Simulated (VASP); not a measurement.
# Ag3Au (Pm-3m) in VASP: a series of runs, part 2 of 2

VASP 6.6.1. The steps go on from the part before.

## Step 6: Single point, r2SCAN

This run uses another cell than the first one, of 17.37 Å³/atom.

Contents of POSCAR:

```
Ag3Au
1.0
    4.1110930000      0.0000000000      0.0000000000
    0.0000000000      4.1110930000      0.0000000000
    0.0000000000      0.0000000000      4.1110930000
Ag Au
3 1
Direct
    0.5000000000      0.0000000000      0.5000000000
    0.0000000000      0.5000000000      0.5000000000
    0.5000000000      0.5000000000      0.0000000000
    0.0000000000      0.0000000000      0.0000000000
```

Contents of INCAR.step1:

```
ALGO     = Normal         # electronic algorithm
EDIFF    = 1E-4           # SCF threshold, eV
ENCUT    = 520            # plane-wave cutoff, eV
GGA      = PE             # functional
ISMEAR   = 1              # smearing method
LASPH    = T              # aspherical terms in the spheres
LCHARG   = F              # write CHGCAR
LREAL    = F              # projectors in reciprocal space
LWAVE    = T              # write WAVECAR
NBANDS   = 30             # bands
NELM     = 80             # most SCF steps
PREC     = Accurate       # precision mode
SIGMA    = 0.1            # smearing width, eV
```

Contents of INCAR.step2:

```
ALGO     = Normal         # electronic algorithm
EDIFF    = 1E-6           # SCF threshold, eV
ENCUT    = 520            # plane-wave cutoff, eV
ISIF     = 2              # what is computed and relaxed
ISMEAR   = 1              # smearing method
ISTART   = 1            
LASPH    = T              # aspherical terms in the spheres
LCHARG   = T              # write CHGCAR
LELF     = T              # ELF
LMIXTAU  = T            
LREAL    = F              # projectors in reciprocal space
LVHAR    = T            
LWAVE    = F              # write WAVECAR
METAGGA  = R2SCAN         # meta-GGA
NBANDS   = 30             # bands
NELM     = 80             # most SCF steps
PREC     = Accurate       # precision mode
SIGMA    = 0.1            # smearing width, eV
```

Contents of KPOINTS:

```
k-points
0
Gamma
  6 6 6
```

Potentials or basis: VASP PAW PBE potentials, release 64 (Ag, Au).

Run with:

```
> cat potpaw_PBE.64/Ag/POTCAR potpaw_PBE.64/Au/POTCAR > POTCAR
> cp INCAR.step1 INCAR
> mpirun -np 1 vasp_std > vasp.out
> cp INCAR.step2 INCAR
> mpirun -np 1 vasp_std > vasp.out
```

OUTCAR:

```text
EDIFF = 1E-6
   ENCUT = 520
   ISIF = 2
   ISMEAR = 1
   ISTART = 1
   LASPH = T
   LREAL = F
   METAGGA = R2SCAN
   NELM = 80
   PREC = Accurate

 ion  position               nearest neighbor table
   1  0.500  0.000  0.500-   2 2.91   3 2.91   4 2.91   3 2.91   4 2.91   2 2.91   3 2.91   3 2.91
                             2 2.91   4 2.91   4 2.91   2 2.91
   2  0.000  0.500  0.500-   1 2.91   3 2.91   4 2.91   3 2.91   4 2.91   1 2.91   4 2.91   4 2.91
                             1 2.91   3 2.91   3 2.91   1 2.91
   3  0.500  0.500  0.000-   1 2.91   2 2.91   4 2.91   1 2.91   2 2.91   1 2.91   4 2.91   1 2.91
[... 858 lines left out ...]
  --------------------------------------------------------------------------------------
  -------------------------------------------------------------------------------------
  Total       -0.0536277     -0.0536277     -0.0536277      0.0000000      0.0000000      0.0000000
  in kB       -1.2365960     -1.2365960     -1.2365960      0.0000000      0.0000000      0.0000000
  external PRESSURE =      -1.2365960 kB  Pullay stress =       0.0000000 kB

 VOLUME and BASIS-vectors are now :
 -----------------------------------------------------------------------------
  energy-cutoff  :      520.00
  volume of cell :       69.48
      direct lattice vectors                 reciprocal lattice vectors
     4.111093000  0.000000000  0.000000000     0.243244315  0.000000000  0.000000000
     0.000000000  4.111093000  0.000000000     0.000000000  0.243244315  0.000000000
     0.000000000  0.000000000  4.111093000     0.000000000  0.000000000  0.243244315

 POSITION                                       TOTAL-FORCE (eV/Angst)
 -----------------------------------------------------------------------------------
      2.05555      0.00000      2.05555         0.000000      0.000000      0.000000
      0.00000      2.05555      2.05555         0.000000      0.000000      0.000000
      2.05555      2.05555      0.00000         0.000000      0.000000      0.000000
      0.00000      0.00000      0.00000         0.000000      0.000000      0.000000
 -----------------------------------------------------------------------------------
    total drift:                                0.000000     -0.000000     -0.000000

  FREE ENERGIE OF THE ION-ELECTRON SYSTEM (eV)
  ---------------------------------------------------
  free  energy   TOTEN  =      -114.8633830328 eV

  energy  without entropy=     -114.8589944295  energy(sigma->0) =     -114.86192017
```

OUTCAR.step1:

```text
EDIFF = 1E-4
   ENCUT = 520
   GGA = PE
   ISMEAR = 1
[... 886 lines left out ...]
      2.05555      0.00000      2.05555         0.000000      0.000000      0.000000
      0.00000      2.05555      2.05555         0.000000      0.000000      0.000000
      2.05555      2.05555      0.00000         0.000000      0.000000      0.000000
      0.00000      0.00000      0.00000         0.000000      0.000000      0.000000
 -----------------------------------------------------------------------------------
    total drift:                                0.000000     -0.000000     -0.000000

  FREE ENERGIE OF THE ION-ELECTRON SYSTEM (eV)
  ---------------------------------------------------
  free  energy   TOTEN  =       -11.5054224671 eV

  energy  without entropy=      -11.5001851129  energy(sigma->0) =      -11.50367668
```

Wall time 49 s (1 thread of Intel Xeon 6975P-C (Granite Rapids), shared host); peak memory 0.2 GiB.

What came out:

```
Free energy            : -114.8634 eV
Pressure               : -0.1 GPa
Band gap on the k mesh : zero (bands 22 and 23 overlap by 2.30 eV)
```

Levels at points of the mesh, in eV from the Fermi level:
```csv
k point,band 19,band 20,band 21,band 22,band 23,band 24,band 25,band 26
"(0.00, 0.00, 0.00)",-2.41,-2.41,-2.41,1.67,1.67,1.67,5.47,7.41
"(0.50, 0.00, 0.00)",-3.64,-3.23,-3.00,-2.42,5.98,5.98,6.14,6.57
"(0.50, 0.50, 0.00)",-3.65,-3.65,-1.05,-0.63,-0.63,0.08,9.13,9.31
"(0.50, 0.50, 0.50)",-2.75,-2.75,-0.36,-0.36,-0.36,-0.27,1.86,4.13
```

Caveat: the PAW data sets were made with another functional, which shifts forces and pressure a little; spin-orbit coupling is left out, which moves the levels of the heavy elements.

## Step 7: Summary

| cell | gap on the mesh (eV) | pressure (GPa) |
| --- | --- | --- |
| a = 3.969 Å, 4 atoms | none | 16.2 |
| a = 4.006 Å, 4 atoms | none | 11.0 |
| a = 4.041 Å, 4 atoms | none | 6.6 |
| a = 4.077 Å, 4 atoms | none | 2.9 |
| a = 4.111 Å, 4 atoms | none | -0.1 |

Alike in all rows: task single point; level r2SCAN; potentials or basis VASP PAW PBE potentials, release 64 (Ag, Au); no spin polarisation; k mesh 6 × 6 × 6; cutoff (eV) 520; smearing methfessel-paxton 0.1 eV.

Caveats: the PAW data sets were made with another functional, which shifts forces and pressure a little; spin-orbit coupling is left out, which moves the levels of the heavy elements.

Total energies depend on the potentials used, so only differences within one code and one set of settings carry meaning.
